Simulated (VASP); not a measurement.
# LaTe (Fm-3m) in VASP: further runs, part 2 of 2

VASP 6.6.1.

**4. Single point, PBEsol (31.30 Å³/atom)**

This run uses another cell than the first one, of 31.30 Å³/atom.

Contents of INCAR:

```
SYSTEM = LaTe
ALGO     = Normal         ! electronic algorithm
EDIFF    = 1E-6           ! SCF threshold, eV
ENCUT    = 520            ! plane-wave cutoff, eV
GGA      = PS             ! functional
ISIF     = 2              ! what is computed and relaxed
ISMEAR   = 0              ! smearing method
LASPH    = .TRUE.         ! aspherical terms in the spheres
LCHARG   = .FALSE.        ! write CHGCAR
LREAL    = .FALSE.        ! projectors in reciprocal space
LWAVE    = .FALSE.        ! write WAVECAR
NBANDS   = 16             ! bands
NELM     = 60             ! most SCF steps
PREC     = Accurate       ! precision mode
SIGMA    = 0.05           ! smearing width, eV
```

Contents of KPOINTS:

```
k-points
0
G
  12 12 12
  0 0 0
```

Contents of POSCAR:

```
LaTe
1.0
    0.0000000000      3.1516482223      3.1516482223
    3.1516482223      0.0000000000      3.1516482223
    3.1516482223      3.1516482223      0.0000000000
La Te
1 1
Direct
    0.0000000000      0.0000000000      0.0000000000
    0.5000000000      0.5000000000      0.5000000000
```

Potentials or basis: VASP PAW PBE potentials, release 64 (La, Te).

Launch:

```bash
cat potpaw_PBE.64/La/POTCAR potpaw_PBE.64/Te/POTCAR > POTCAR
mpirun -np 1 vasp_std > vasp.out
```

OUTCAR:

```text
SYSTEM = LaTe
   EDIFF = 1E-6
   ENCUT = 520
   GGA = PS
   ISIF = 2
   ISMEAR = 0
   LASPH = .TRUE.
   LREAL = .FALSE.
   NELM = 60
   PREC = Accurate

 ion  position               nearest neighbor table
   1  0.000  0.000  0.000-   2 3.15   2 3.15   2 3.15   2 3.15   2 3.15   2 3.15
   2  0.500  0.500  0.500-   1 3.15   1 3.15   1 3.15   1 3.15   1 3.15   1 3.15

  LATTYP: Found a face centered cubic cell.
 ALAT       =     6.3032964446

  Lattice vectors:

 A1 = (   0.0000000000,   3.1516482223,   3.1516482223)
 A2 = (   3.1516482223,   0.0000000000,   3.1516482223)
 A3 = (   3.1516482223,   3.1516482223,   0.0000000000)

Analysis of symmetry for initial positions (statically):
=====================================================================
 Subroutine PRICEL returns:
 Original cell was already a primitive cell.

 Routine SETGRP: Setting up the symmetry group for a
 face centered cubic supercell.

 Subroutine GETGRP returns: Found 48 space group operations
 (whereof 48 operations were pure point group operations)
 out of a pool of 48 trial point group operations.

The static configuration has the point symmetry O_h .

Analysis of symmetry for dynamics (positions and initial velocities):
=====================================================================
 Subroutine PRICEL returns:
 Original cell was already a primitive cell.

 Routine SETGRP: Setting up the symmetry group for a
 face centered cubic supercell.

 Subroutine GETGRP returns: Found 48 space group operations
 (whereof 48 operations were pure point group operations)
 out of a pool of 48 trial point group operations.

The dynamic configuration has the point symmetry O_h .

 Subroutine INISYM returns: Found 48 space group operations
 (whereof 48 operations are pure point group operations),
 and found     1 'primitive' translations

----------------------------------------------------------------------------------------

                                     Primitive cell

  volume of cell :      62.6099

  direct lattice vectors                    reciprocal lattice vectors
     0.000000000  3.151648222  3.151648222    -0.158647147  0.158647147  0.158647147
     3.151648222  0.000000000  3.151648222     0.158647147 -0.158647147  0.158647147
     3.151648222  3.151648222  0.000000000     0.158647147  0.158647147 -0.158647147

  length of vectors
     4.457103660  4.457103660  4.457103660     0.274784920  0.274784920  0.274784920

  position of ions in fractional coordinates (direct lattice)
     0.000000000  0.000000000  0.000000000
     0.500000000  0.500000000  0.500000000

  ion indices of the primitive-cell ions
   primitive index   ion index
                 1           1
                 2           2

----------------------------------------------------------------------------------------

 KPOINTS: k-points

Automatic generation of k-mesh.
 Grid dimensions read from file:
 generate k-points for:   12   12   12

 Generating k-lattice:

  Cartesian coordinates                     Fractional coordinates (reciprocal lattice)
    -0.013220596  0.013220596  0.013220596     0.083333333  0.000000000  0.000000000
     0.013220596 -0.013220596  0.013220596     0.000000000  0.083333333  0.000000000
     0.013220596  0.013220596 -0.013220596     0.000000000  0.000000000  0.083333333

  Length of vectors
     0.022898743  0.022898743  0.022898743

  Shift w.r.t. Gamma in fractional coordinates (k-lattice)
     0.000000000  0.000000000  0.000000000

 Subroutine IBZKPT returns following result:
 ===========================================

 Found     72 irreducible k-points:

 Following reciprocal coordinates:
            Coordinates               Weight
  0.000000  0.000000  0.000000      1.000000
  0.083333  0.000000  0.000000      8.000000
  0.166667  0.000000  0.000000      8.000000
  0.250000  0.000000  0.000000      8.000000
  0.333333  0.000000  0.000000      8.000000
  0.416667  0.000000  0.000000      8.000000
[... 16 lines left out ...]
  0.500000  0.166667  0.000000     24.000000
 -0.416667  0.166667  0.000000     24.000000
 [... further k-points ...]
   k-points           NKPTS =     72   k-points in BZ     NKDIM =     72   number of bands    NBANDS=     16
   number of dos      NEDOS =    301   number of ions     NIONS =      2
   total plane-waves  NPLWV =  46656
   dimension x,y,z NGX =    36 NGY =   36 NGZ =   36
   dimension x,y,z NGXF=    72 NGYF=   72 NGZF=   72
   ions per type =               1   1
   NGX,Y,Z   is equivalent  to a cutoff of  13.43, 13.43, 13.43 a.u.
   NGXF,Y,Z  is equivalent  to a cutoff of  26.86, 26.86, 26.86 a.u.
 SYSTEM =  LaTe
   PREC   = accura    normal or accurate (medium, high low for compatibility)
   ISTART =      0    job   : 0-new  1-cont  2-samecut
   ICHARG =      2    charge: 1-file 2-atom 10-const
   ISPIN  =      1    spin polarized calculation?
   LNONCOLLINEAR =      F non collinear calculations
   LSORBIT =      F    spin-orbit coupling
   LASPH  =      T    aspherical Exc in radial PAW
   ENCUT  =  520.0 eV  38.22 Ry    6.18 a.u.   8.29  8.29  8.29*2*pi/ulx,y,z
   NELM   =     60;   NELMIN=  2; NELMDL= -5     # of ELM steps
   EDIFF  = 0.1E-05   stopping-criterion for ELM
   LREAL  =      F    real-space projection
   EDIFFG = 0.1E-04   stopping-criterion for IOM
   NSW    =      0    number of steps for IOM
   IBRION =     -1    ionic relax: 0-MD 1-quasi-New 2-CG
   NFREE  =      0    steps in history (QN), initial steepest desc. (CG)
   ISIF   =      2    stress and relaxation
   ISYM   =      2    0-nonsym 1-usesym 2-fastsym
   POTIM  = 0.5000    time-step for ionic-motion
   TEBEG  =    0.0;   TEEND  =   0.0 temperature during run
   PSTRESS=    0.0 pullay stress
   NELECT =      17.0000    total number of electrons
   NUPDOWN=      -1.0000    fix difference up-down
   EMIN   =  10.00;   EMAX   =-10.00  energy-range for DOS
   EFERMI =   0.00;   METHOD = LEGACY
   ISMEAR =     0;   SIGMA  =   0.05  broadening in eV -4-tet -1-fermi 0-gaus
   EFERMI_NEDOS =   21; number of points for ismear=-14 and -15
   IALGO  =     38    algorithm
   IMIX   =      4    mixing-type and parameters
     AMIX     =   0.40;   BMIX     =  1.00
     AMIX_MAG =   1.60;   BMIX_MAG =  1.00
  volume/ion in A,a.u.               =      31.30       211.26
  Fermi-wavevector in a.u.,A,eV,Ry     =   1.060092  2.003283 15.290149  1.123794
  Thomas-Fermi vector in A             =   2.195460
   LORBIT       =      0    0 simple, 1 ext, 2 COOP (PROOUT), +10 PAW based schemes
   GGA     = PS    functional components
   LHFCALC =     F    Hartree Fock is set to
   AEXX    =    0.0000 exact exchange contribution
   IVDW    =     0    specifies the selected vdW correction
   LEPSILON=     F    determine dielectric tensor
   LRPA    =     F    only Hartree local field effects (RPA)
 non-spin polarized calculation
 Gauss-broadening in eV      SIGMA  =   0.05
  energy-cutoff  :      520.00
  volume of cell :       62.61
 maximum number of plane-waves:      1708
 NGX is ok and might be reduce to    36
   NGX = 17   NGY = 17   NGZ = 17

 number of electron      17.0000000 magnetization

 Free energy of the ion-electron system (eV)
  ---------------------------------------------------
  ext. energy  EPLUGINS =         0.00000000
  ---------------------------------------------------
  free energy    TOTEN  =       -12.05457555 eV

  energy without entropy =      -12.05303039  energy(sigma->0) =      -12.05380297

 E-fermi :   8.8622     XC(G=0):  -9.9518

 val. band max:        8.8117139766   @ k =   0.0833   0.0000   0.0000
 cond. band min:       8.8644360201   @ k =  -0.1667   0.2500   0.0833
 fundamental gap:      0.0527220435
 Fermi energy:         8.8621549729

 k-point     1 :       0.0000    0.0000    0.0000
  band No.  band energies     occupation
      1     -24.3893      2.00000
      2      -8.0685      2.00000
      3      -8.0685      2.00000
      4      -8.0685      2.00000
      5      -3.6020      2.00000
      6       6.5960      2.00000
[... 8 lines left out ...]
     15      10.6634      0.00000
     16      10.6634      0.00000
[... 419 lines left out ...]
 k-point    24 :      -0.4167    0.1667    0.0000
  band No.  band energies     occupation
      1     -24.3541      2.00000
      2      -8.6206      2.00000
      3      -8.1764      2.00000
      4      -8.1029      2.00000
      5      -2.4578      2.00000
      6       3.7933      2.00000
[... 8 lines left out ...]
     15      10.6367      0.00000
     16      11.0676      0.00000

 [... further k-points ...]

------------------------ aborting loop because EDIFF is reached ----------------------------------------

  FORCE on cell =-STRESS in cart. coord.  units (eV):
  Direction    XX          YY          ZZ          XY          YZ          ZX
  --------------------------------------------------------------------------------------
  -------------------------------------------------------------------------------------
  Total        1.0720416      1.0720416      1.0720416      0.0000000      0.0000000     -0.0000000
  in kB       27.4333613     27.4333613     27.4333613      0.0000000      0.0000000     -0.0000000
  external PRESSURE =      27.4333613 kB  Pullay stress =       0.0000000 kB

 VOLUME and BASIS-vectors are now :
 -----------------------------------------------------------------------------
  energy-cutoff  :      520.00
  volume of cell :       62.61
      direct lattice vectors                 reciprocal lattice vectors
     0.000000000  3.151648222  3.151648222    -0.158647147  0.158647147  0.158647147
     3.151648222  0.000000000  3.151648222     0.158647147 -0.158647147  0.158647147
     3.151648222  3.151648222  0.000000000     0.158647147  0.158647147 -0.158647147

 POSITION                                       TOTAL-FORCE (eV/Angst)
 -----------------------------------------------------------------------------------
      0.00000      0.00000      0.00000        -0.000000      0.000000     -0.000000
      3.15165      3.15165      3.15165         0.000000     -0.000000      0.000000
 -----------------------------------------------------------------------------------
    total drift:                                0.000000      0.000000      0.000000

  FREE ENERGIE OF THE ION-ELECTRON SYSTEM (eV)
  ---------------------------------------------------
  free  energy   TOTEN  =       -12.0545755515 eV

  energy  without entropy=      -12.0530303880  energy(sigma->0) =      -12.05380297
```

It took 2.2 min on 1 thread of Intel Xeon 8259CL, shared host; peak memory 0.28 GiB.

What came out:

```
Free energy            : -12.0546 eV
Pressure               : 2.7 GPa
Band gap on the k mesh : zero (an odd number of electrons rules out a gap without spin polarisation)
```

Caveat: the PAW data sets were made with another functional, which shifts forces and pressure a little; spin-orbit coupling is left out, which moves the levels of the heavy elements.

**5. Single point, PBEsol (32.61 Å³/atom)**

This run uses another cell than the first one, of 32.61 Å³/atom.

Contents of INCAR:

```
PREC = Accurate ; ENCUT = 520
EDIFF = 1E-6 ; ISMEAR = 0
SIGMA = 0.05 ; LREAL = False
LASPH = True ; NELM = 60
ALGO = Normal ; ISIF = 2
LWAVE = False ; LCHARG = False
GGA = PS ; NBANDS = 16
```

Contents of KPOINTS:

```
regular mesh
0
Gamma
  12 12 12
```

Contents of POSCAR:

```
LaTe
1.0
    0.0000000000      3.1948268512      3.1948268512
    3.1948268512      0.0000000000      3.1948268512
    3.1948268512      3.1948268512      0.0000000000
La Te
1 1
Direct
    0.0000000000      0.0000000000      0.0000000000
    0.5000000000      0.5000000000      0.5000000000
```

Launch:

```bash
cat potpaw_PBE.64/La/POTCAR potpaw_PBE.64/Te/POTCAR > POTCAR
mpirun -np 1 vasp_std > vasp.out
```

Wall time 2.4 min (1 thread of Intel Xeon 8259CL, shared host); peak memory 0.28 GiB.

The run converged. Its results:

* Free energy: -12.0761 eV
* Pressure: 0.0 GPa
* Band gap on the k mesh: zero (an odd number of electrons rules out a gap without spin polarisation)

Levels at points of the mesh, in eV from the Fermi level:
| k point | band 6 | band 7 | band 8 | band 9 | band 10 | band 11 | band 12 | band 13 |
| --- | --- | --- | --- | --- | --- | --- | --- | --- |
| (0.00, 0.00, 0.00) | -2.30 | -2.30 | -2.30 | -0.07 | -0.07 | -0.07 | 0.63 | 0.63 |
| (0.50, 0.00, 0.00) | -5.33 | -3.96 | -3.96 | 0.83 | 1.26 | 1.26 | 1.50 | 1.50 |
| (0.50, 0.50, 0.00) | -3.66 | -2.71 | -2.71 | -1.71 | 1.37 | 1.37 | 1.46 | 1.46 |

Caveat: the PAW data sets were made with another functional, which shifts forces and pressure a little; spin-orbit coupling is left out, which moves the levels of the heavy elements.

**6. Summary**

| cell | gap on the mesh (eV) | pressure (GPa) |
| --- | --- | --- |
| a = 4.330 Å, angles 60.0°, 2 atoms | none | 10.5 |
| a = 4.394 Å, angles 60.0°, 2 atoms | none | 6.2 |
| a = 4.457 Å, angles 60.0°, 2 atoms | none | 2.7 |
| a = 4.518 Å, angles 60.0°, 2 atoms | none | 0.0 |

Alike in all rows: task single point; level PBEsol; potentials or basis VASP PAW PBE potentials, release 64 (La, Te); no spin polarisation; k mesh 12 × 12 × 12; cutoff (eV) 520; smearing gaussian 0.05 eV.

Caveats: the PAW data sets were made with another functional, which shifts forces and pressure a little; spin-orbit coupling is left out, which moves the levels of the heavy elements; the cell stands under pressure (at least some runs).

Total energies depend on the potentials used, so only differences within one code and one set of settings carry meaning.
